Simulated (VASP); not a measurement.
BeB2, 3 atoms in the cell. The structure is hexagonal, space group P6/mmm (No. 191). The conventional cell has a = 2.930 Å, b = 2.930 Å, c = 2.877 Å, α = 90.00°, β = 90.00°, γ = 120.00°. Be (site symmetry 6/mmm) has 12 B at 2.22 Å as nearest neighbours. B (site symmetry -6m2) has 3 B at 1.69 Å as nearest neighbours. The cell comes from a database or a generator and needn't be the stable form of this composition.

* Program: VASP 6.6.1
* Task: single point
* Functional: PBE
* Potentials or basis: VASP PAW PBE potentials, release 64 (Be, B)
* Cutoff: 520 eV
* k mesh: 6 × 6 × 6
* Occupations: gaussian, width 0.1 eV
* Spin: no spin polarisation
* Dipole correction: no
* Further INCAR settings: ALGO = Normal; EDIFF = 1e-07; NBANDS = 11

Potentials or basis: VASP PAW PBE potentials, release 64 (Be, B).

Command:

```bash
$ cat potpaw_PBE.64/Be/POTCAR potpaw_PBE.64/B/POTCAR > POTCAR
$ mpirun -np 1 vasp_std > vasp.out
```

Hardware: 1 thread of Intel(R) Xeon(R) Platinum 8488C (Sapphire Rapids), on a shared host.

**Question.** Estimate the wall time of this run.

**Answer.** It took 4.4 s on 1 thread of Intel(R) Xeon(R) Platinum 8488C (Sapphire Rapids), on a shared host, peak memory 0.13 GiB. Counts: scf iterations 12, k points 28.
